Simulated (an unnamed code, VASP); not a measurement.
## SbPd: VASP beside the unnamed code

Aim: how closely do two programs agree when they are given the same cell, functional and k mesh? The cell is taken from a series of VASP runs on this material, whose earlier steps may have relaxed, scaled or displaced it; both programs get it as it stands.

Main program and level: unnamed code; plane waves, with VASP 6.6.1 beside it; relaxation of cell and atoms at r2SCAN with rVV10.

## (1) The structure

It takes space group P6_3/mmc (No. 194, hexagonal). Conventional cell: a = 4.116 Å, b = 4.116 Å, c = 5.646 Å, α = 90.00°, β = 90.00°, γ = 120.00°. Nearest to Sb lie 6 Pd at 2.76 Å. Nearest to Pd lie 6 Sb at 2.76 Å and 2 Pd at 2.82 Å. Farther neighbours are not listed.

Coordinates:

```xyz
4
Lattice="4.1157 0.0000 0.0000 -2.0578 3.5643 0.0000 0.0000 0.0000 5.6464" Properties=species:S:1:pos:R:3 pbc="T T T"
Sb    2.0578    1.1881    4.2348
Sb    0.0000    2.3762    1.4116
Pd    0.0000    0.0000    2.8232
Pd    0.0000    0.0000    0.0000
```

## (2) VASP: relaxation of cell and atoms, r2SCAN with rVV10

The relaxed volume is the usual yardstick between codes: its relative difference is about their pressure difference at one cell divided by the bulk modulus.

Lines of VASP's logs that name or quote its potential files are left out.

Contents of INCAR:

```
SYSTEM = SbPd
PREC = Accurate
ENCUT = 450
EDIFF = 1E-06
NELM = 100
ISMEAR = 1
SIGMA = 0.15
LREAL = .FALSE.
ALGO = Normal
METAGGA = R2SCAN
LUSE_VDW = .TRUE.
IVDW_NL = 2
BPARAM = 11.95
CPARAM = 0.0093
LASPH = .TRUE.
NBANDS = 21
LORBIT = 11
LWAVE = .FALSE.
LCHARG = .FALSE.
KPAR = 8
IBRION = 2
NSW = 50
ISIF = 3
EDIFFG = -0.006
```

Contents of POSCAR:

```
SbPd
1.0
    4.1156521292      0.0000000000      0.0000000000
   -2.0578260646      3.5642592970      0.0000000000
    0.0000000000      0.0000000000      5.6463600360
Sb Pd
2 2
Direct
    0.6666666667      0.3333333333      0.7500000000
    0.3333333333      0.6666666667      0.2500000000
    0.0000000000      0.0000000000      0.5000000000
    0.0000000000      0.0000000000      0.0000000000
```

Contents of KPOINTS:

```
Automatic mesh
0
Gamma
12 12 6
0 0 0
```

The projector-augmented-wave data sets are Sb and Pd (PBE family, release 64).

Launch:

```console
mpirun -np 8 vasp_std
```

Numbers of over 12 decimals in the logs are rounded to 6 here.

Log:

```text
[banner, memory and clock lines left out]
running    8 mpi-ranks, on    1 nodes
 distrk:  each k-point on    1 cores,    8 groups
 distr:  one band on    1 cores,    1 groups

 POSCAR found type information on POSCAR SbPd
 POSCAR found :  2 types and       4 ions
|                                                                             |
|           W    W    AA    RRRRR   N    N  II  N    N   GGGG   !!!           |
|           W    W   A  A   R    R  NN   N  II  NN   N  G    G  !!!           |
|           W    W  A    A  R    R  N N  N  II  N N  N  G       !!!           |
|           W WW W  AAAAAA  RRRRR   N  N N  II  N  N N  G  GGG   !            |
|           WW  WW  A    A  R   R   N   NN  II  N   NN  G    G                |
|           W    W  A    A  R    R  N    N  II  N    N   GGGG   !!!           |
|                                                                             |
|     For optimal performance we recommend to set                             |
|       NCORE = 2 up to number-of-cores-per-socket                            |
|     NCORE specifies how many cores store one orbital (NPAR=cpu/NCORE).      |
|     This setting can greatly improve the performance of VASP for DFT.       |
|     The default, NCORE=1 might be grossly inefficient on modern             |
|     multi-core architectures or massively parallel machines. Do your        |
|     Unfortunately you need to use the default for GW and RPA                |
|     calculations (for HF NCORE is supported but not extensively tested      |
|     yet).                                                                   |
|                                                                             |

|                                                                             |
|               ----> ADVICE to this user running VASP <----                  |
|                                                                             |
|     You have switched on vdW-DFT.                                           |
|     This routine was written and supplied by Jiri Klimes. We recommend      |
|     that you carefully read and cite the following publications:            |
|       J. Klimes, D.R. Bowler, A. Michelides                                 |
|          J. Phys.: Cond Matt. 22 022201 (2010)                              |
|       J. Klimes, D.R. Bowler, A. Michelides                                 |
|          Phys. Rev. B. 83, 195131 (2011)                                    |
|     and references therein.                                                 |
|                                                                             |

|                                                                             |
|               ----> ADVICE to this user running VASP <----                  |
|                                                                             |
|     You enforced a specific xc type in the INCAR file but a different       |
|     [... a line on the potential file left out ...]
|     I HOPE YOU KNOW WHAT YOU ARE DOING!                                     |
|                                                                             |

 LDA part: xc-table for (None), standard interpolation
 POSCAR, INCAR and KPOINTS ok, starting setup
 FFT: planning ... GRIDC
 FFT: planning ... GRID_SOFT
 FFT: planning ... GRID
 WAVECAR not read
 entering main loop
       N       E                     dE             d eps       ncg     rms          rms(c)
Total rVV10 correction in eV:      0.8772969    46.6457724
Total rVV10 correction in eV:      0.8772969    46.6457724
Total rVV10 correction in eV:      0.8772969    46.6457724
Total rVV10 correction in eV:      0.8772969    46.6457724
Total rVV10 correction in eV:      0.8772969    46.6457724
Total rVV10 correction in eV:      0.8772969    46.6457724
Total rVV10 correction in eV:      0.8772969    46.6457724
Total rVV10 correction in eV:      0.8772969    46.6457724
DAV:   1     0.778967357458E+02    0.77897E+02   -0.11906E+04  3192   0.115E+03
DAV:   2    -0.988246187866E+02   -0.17672E+03   -0.16745E+03  3593   0.250E+02
DAV:   3    -0.105287609225E+03   -0.64630E+01   -0.63327E+01  3751   0.513E+01
DAV:   4    -0.105375327554E+03   -0.87718E-01   -0.87651E-01  3659   0.626E+00
DAV:   5    -0.105377563454E+03   -0.22359E-02   -0.22358E-02  3784   0.105E+00    0.102E+01
Total rVV10 correction in eV:      0.8552296    46.6457710
Total rVV10 correction in eV:      0.8552296    46.6457710
[...]
Total rVV10 correction in eV:      0.8461827    46.6457705
Total rVV10 correction in eV:      0.8461827    46.6457705
Total rVV10 correction in eV:      0.8461827    46.6457705
Total rVV10 correction in eV:      0.8461827    46.6457705
Total rVV10 correction in eV:      0.8461827    46.6457705
Total rVV10 correction in eV:      0.8461827    46.6457705
Total rVV10 correction in eV:      0.8461827    46.6457705
DAV:   7    -0.982056794881E+02    0.50973E-05   -0.18284E-05  3285   0.421E-02    0.310E-03
Total rVV10 correction in eV:      0.8461803    46.6457705
Total rVV10 correction in eV:      0.8461803    46.6457705
Total rVV10 correction in eV:      0.8461803    46.6457705
Total rVV10 correction in eV:      0.8461803    46.6457705
Total rVV10 correction in eV:      0.8461803    46.6457705
[...]
Total rVV10 correction in eV:      0.8463537    46.6457705
Total rVV10 correction in eV:      0.8463537    46.6457705
Total rVV10 correction in eV:      0.8463537    46.6457705
Total rVV10 correction in eV:      0.8463537    46.6457705
Total rVV10 correction in eV:      0.8463537    46.6457705
Total rVV10 correction in eV:      0.8463537    46.6457705
Total rVV10 correction in eV:      0.8463537    46.6457705
Total rVV10 correction in eV:      0.8463537    46.6457705
DAV:   2    -0.982056841824E+02    0.25300E-04   -0.15963E-04  3322   0.131E-01    0.156E-02
Total rVV10 correction in eV:      0.8463351    46.6457705
Total rVV10 correction in eV:      0.8463351    46.6457705
Total rVV10 correction in eV:      0.8463351    46.6457705
Total rVV10 correction in eV:      0.8463351    46.6457705
Total rVV10 correction in eV:      0.8463351    46.6457705
Total rVV10 correction in eV:      0.8463351    46.6457705
Total rVV10 correction in eV:      0.8463351    46.6457705
Total rVV10 correction in eV:      0.8463351    46.6457705
DAV:   3    -0.982056798434E+02    0.43390E-05   -0.12782E-05  3332   0.376E-02    0.587E-03
Total rVV10 correction in eV:      0.8463576    46.6457705
Total rVV10 correction in eV:      0.8463576    46.6457705
Total rVV10 correction in eV:      0.8463576    46.6457705
Total rVV10 correction in eV:      0.8463576    46.6457705
Total rVV10 correction in eV:      0.8463576    46.6457705
Total rVV10 correction in eV:      0.8463576    46.6457705
Total rVV10 correction in eV:      0.8463576    46.6457705
Total rVV10 correction in eV:      0.8463576    46.6457705
DAV:   4    -0.982056790569E+02    0.78655E-06   -0.18230E-06  2630   0.654E-03
Total rVV10 correction in eV:      0.8463735    46.6457705
Total rVV10 correction in eV:      0.8463735    46.6457705
Total rVV10 correction in eV:      0.8463735    46.6457705
Total rVV10 correction in eV:      0.8463735    46.6457705
Total rVV10 correction in eV:      0.8463735    46.6457705
Total rVV10 correction in eV:      0.8463735    46.6457705
Total rVV10 correction in eV:      0.8463735    46.6457705
Total rVV10 correction in eV:      0.8463735    46.6457705
Total rVV10 correction in eV:      0.8463638    46.6457705
Total rVV10 correction in eV:      0.8463638    46.6457705
Total rVV10 correction in eV:      0.8463638    46.6457705
Total rVV10 correction in eV:      0.8463638    46.6457705
Total rVV10 correction in eV:      0.8463638    46.6457705
Total rVV10 correction in eV:      0.8463638    46.6457705
Total rVV10 correction in eV:      0.8463638    46.6457705
Total rVV10 correction in eV:      0.8463638    46.6457705
   4 F= -.98205679E+02 E0= -.98205832E+02  d E =-.676584E-02
 curvature:  -0.23 expect dE=-0.969E-05 dE for cont linesearch -0.508E-07
 ZBRENT: accuracy reached
 trial: gam=-0.00131 g(F)=  0.258E-49 g(S)=  0.423E-04 ort = 0.802E-04 (trialstep = 0.890E+00)
 search vector abs. value=  0.422E-04
 bond charge predicted
       N       E                     dE             d eps       ncg     rms          rms(c)
Total rVV10 correction in eV:      0.8463838    46.6457705
Total rVV10 correction in eV:      0.8463838    46.6457705
Total rVV10 correction in eV:      0.8463838    46.6457705
Total rVV10 correction in eV:      0.8463838    46.6457705
Total rVV10 correction in eV:      0.8463838    46.6457705
Total rVV10 correction in eV:      0.8463838    46.6457705
Total rVV10 correction in eV:      0.8463838    46.6457705
Total rVV10 correction in eV:      0.8463838    46.6457705
DAV:   1    -0.982057501805E+02   -0.70337E-04   -0.29441E-03  3392   0.375E-01    0.373E-02
Total rVV10 correction in eV:      0.8463746    46.6457705
Total rVV10 correction in eV:      0.8463746    46.6457705
Total rVV10 correction in eV:      0.8463746    46.6457705
Total rVV10 correction in eV:      0.8463746    46.6457705
Total rVV10 correction in eV:      0.8463746    46.6457705
Total rVV10 correction in eV:      0.8463746    46.6457705
Total rVV10 correction in eV:      0.8463746    46.6457705
Total rVV10 correction in eV:      0.8463746    46.6457705
DAV:   2    -0.982057139287E+02    0.36252E-04   -0.40306E-05  3462   0.536E-02    0.198E-02
Total rVV10 correction in eV:      0.8464026    46.6457705
Total rVV10 correction in eV:      0.8464026    46.6457705
Total rVV10 correction in eV:      0.8464026    46.6457705
Total rVV10 correction in eV:      0.8464026    46.6457705
Total rVV10 correction in eV:      0.8464026    46.6457705
Total rVV10 correction in eV:      0.8464026    46.6457705
Total rVV10 correction in eV:      0.8464026    46.6457705
Total rVV10 correction in eV:      0.8464026    46.6457705
DAV:   3    -0.982057068302E+02    0.70985E-05   -0.18060E-05  3662   0.350E-02    0.706E-03
Total rVV10 correction in eV:      0.8463967    46.6457705
Total rVV10 correction in eV:      0.8463967    46.6457705
Total rVV10 correction in eV:      0.8463967    46.6457705
Total rVV10 correction in eV:      0.8463967    46.6457705
Total rVV10 correction in eV:      0.8463967    46.6457705
Total rVV10 correction in eV:      0.8463967    46.6457705
Total rVV10 correction in eV:      0.8463967    46.6457705
Total rVV10 correction in eV:      0.8463967    46.6457705
DAV:   4    -0.982057063714E+02    0.45886E-06   -0.25941E-06  2886   0.131E-02
Total rVV10 correction in eV:      0.8463959    46.6457705
Total rVV10 correction in eV:      0.8463959    46.6457705
Total rVV10 correction in eV:      0.8463959    46.6457705
Total rVV10 correction in eV:      0.8463959    46.6457705
Total rVV10 correction in eV:      0.8463959    46.6457705
Total rVV10 correction in eV:      0.8463959    46.6457705
Total rVV10 correction in eV:      0.8463959    46.6457705
Total rVV10 correction in eV:      0.8463959    46.6457705
Total rVV10 correction in eV:      0.8463966    46.6457705
Total rVV10 correction in eV:      0.8463966    46.6457705
Total rVV10 correction in eV:      0.8463966    46.6457705
Total rVV10 correction in eV:      0.8463966    46.6457705
Total rVV10 correction in eV:      0.8463966    46.6457705
Total rVV10 correction in eV:      0.8463966    46.6457705
Total rVV10 correction in eV:      0.8463966    46.6457705
Total rVV10 correction in eV:      0.8463966    46.6457705
   5 F= -.98205706E+02 E0= -.98205842E+02  d E =-.273145E-04
 trial-energy change:   -0.000027  1 .order   -0.000028   -0.000038   -0.000018
 step:   1.7246(harm=  1.7246)  dis= 0.00000  next Energy=   -98.205715 (dE=-0.364E-04)
 reached required accuracy - stopping structural energy minimisation
```

From OUTCAR (step 2):

```text
ion  position               nearest neighbor table
   1  0.667  0.333  0.750-   3 2.76   4 2.76   3 2.76   4 2.76   3 2.76   4 2.76   2 3.69   2 3.69
                             2 3.69   2 3.69   2 3.69   2 3.69
   2  0.333  0.667  0.250-   3 2.76   4 2.76   3 2.76   4 2.76   3 2.76   4 2.76   1 3.69   1 3.69
                             1 3.69   1 3.69   1 3.69   1 3.69
   3  0.000  0.000  0.500-   1 2.76   2 2.76   2 2.76   1 2.76   1 2.76   2 2.76   4 2.82   4 2.82

  LATTYP: Found a hexagonal cell.
 ALAT       =     4.1156521292
 C/A-ratio  =     1.3719235394

 Subroutine GETGRP returns: Found 24 space group operations
 (whereof 12 operations were pure point group operations)

The static configuration has the point symmetry D_3d.
 The point group associated with its full space group is D_6h.

 Found     76 irreducible k-points:

   k-points           NKPTS =     76   k-points in BZ     NKDIM =     76   number of bands    NBANDS=     21

   dimension x,y,z NGX =    28 NGY =   28 NGZ =   40
   dimension x,y,z NGXF=    56 NGYF=   56 NGZF=   80

   ENCUT  =  450.0 eV  33.07 Ry    5.75 a.u.   7.12  7.12  9.77*2*pi/ulx,y,z

   NELECT =      30.0000    total number of electrons

 k-points in reciprocal lattice and weights: Automatic mesh
   0.00000000  0.00000000  0.00000000       0.001
   0.08333333  0.00000000  0.00000000       0.007
   0.16666667  0.00000000  0.00000000       0.007
   0.25000000  0.00000000  0.00000000       0.007
   0.33333333  0.00000000  0.00000000       0.007
   0.41666667  0.00000000  0.00000000       0.007
   0.50000000  0.00000000  0.00000000       0.003
   0.08333333  0.08333333  0.00000000       0.007
   0.16666667  0.08333333  0.00000000       0.014
[...]
0.33333333  0.25000000  0.50000000       0.014
   0.33333333  0.33333333  0.50000000       0.002

 average (electrostatic) potential at core
       1 -88.8489       2 -88.8489       3 -76.6879       4 -76.6879

 E-fermi :   9.3286

 k-point     1 :       0.0000    0.0000    0.0000
  band No.  band energies     occupation
    ...
      9       5.7968      2.00000
     10       5.7968      2.00000
     11       6.8468      2.00000
     12       6.8468      2.00000
     13       9.1191      2.06375
     14       9.8761     -0.00000
     15       9.8761     -0.00000
     16      12.0422     -0.00000
     17      12.5615      0.00000
     18      12.5615      0.00000
    ...

 k-point     2 :       0.0833    0.0000    0.0000
  band No.  band energies     occupation
    ...
     10       5.8226      2.00000
     11       6.8334      2.00000
     12       6.8470      2.00000
     13       9.0816      2.04179
     14       9.3259      1.03149
     15       9.6824     -0.00426
     16      11.8200     -0.00000
     17      12.0928     -0.00000
     18      12.5840      0.00000
     19      13.6740      0.00000
    ...

 k-point     3 :       0.1667    0.0000    0.0000
  band No.  band energies     occupation
    ...
     11       6.8012      2.00000
     12       6.8479      2.00000
     13       8.2466      2.00000
     14       8.9587      2.00269
     15       9.1737      2.05647
     16      11.0650     -0.00000
     17      12.1252     -0.00000
     18      12.7067      0.00000
     19      14.0976      0.00000
     20      15.7479      0.00000
    ...

  Total       -0.0219484     -0.0219484      0.0137205      0.0000000     -0.0000000      0.0000000
  in kB       -0.4307852     -0.4307852      0.2692942      0.0000000     -0.0000000      0.0000000
  external PRESSURE =      -0.1974254 kB  Pullay stress =       0.0000000 kB

  energy-cutoff  :      450.00
  volume of cell :       81.63
      direct lattice vectors                 reciprocal lattice vectors
     4.093746301  0.000000000  0.000000000     0.244275030  0.141032254  0.000000000
    -2.046873151  3.545288293 -0.000000000    -0.000000000  0.282064509 -0.000000000
    -0.000000000  0.000000000  5.624445468    -0.000000000  0.000000000  0.177795305

 POSITION                                       TOTAL-FORCE (eV/Angst)
 -----------------------------------------------------------------------------------
      2.04687      1.18176      4.21833         0.000000     -0.000000      0.000000
     -0.00000      2.36353      1.40611        -0.000000      0.000000      0.000000
      4.09375      0.00000      2.81222         0.000000     -0.000000      0.000000
     -0.00000      0.00000      5.62445        -0.000000     -0.000000      0.000000
 -----------------------------------------------------------------------------------
    total drift:                               -0.000000      0.000000      0.000000

  FREE ENERGIE OF THE ION-ELECTRON SYSTEM (eV)
  ---------------------------------------------------
  free  energy   TOTEN  =       -98.2057063714 eV

  energy  without entropy=      -98.2061119058  energy(sigma->0) =      -98.20584155

 reached required accuracy - stopping structural energy minimisation

 total charge
# of ion       s       p       d       tot
------------------------------------------
    1        1.131   1.173   0.062   2.366
    2        1.131   1.173   0.062   2.366
    3        0.498   0.521   8.593   9.611
    4        0.498   0.521   8.593   9.611
--------------------------------------------------
tot          3.258   3.387  17.310  23.954

[... 3 further parts left out ...]
```

CONTCAR:

```
SbPd
   1.00000000000000
     4.0937463011767177    0.0000000000000000    0.0000000000000000
    -2.0468731505883588    3.5452882934413310   -0.0000000000000000
    -0.0000000000000000    0.0000000000000000    5.6244454679516913
  Sb              Pd
     2     2
Direct
     0.6666666667000030    0.3333333332999970    0.7500000000000000
     0.3333333332999970    0.6666666667000030    0.2500000000000000
     1.0000000000000000    0.0000000000000000    0.5000000000000000
     0.0000000000000000    0.0000000000000000    1.0000000000000000
```

[end of part 1 of 2]

[Lines on the potential files, build, host, timing and source positions are cut from VASP's logs without a mark.]

[Logs are printed without paths, hosts, clocks, repeated set-up lines and the standing remarks that a program may print on its own settings, such as how far it seeks lower states.]

[Hosts, paths, dates, database ids (printed as entryN), source tags and the programs' standing remarks are cut or masked in the printed files.]
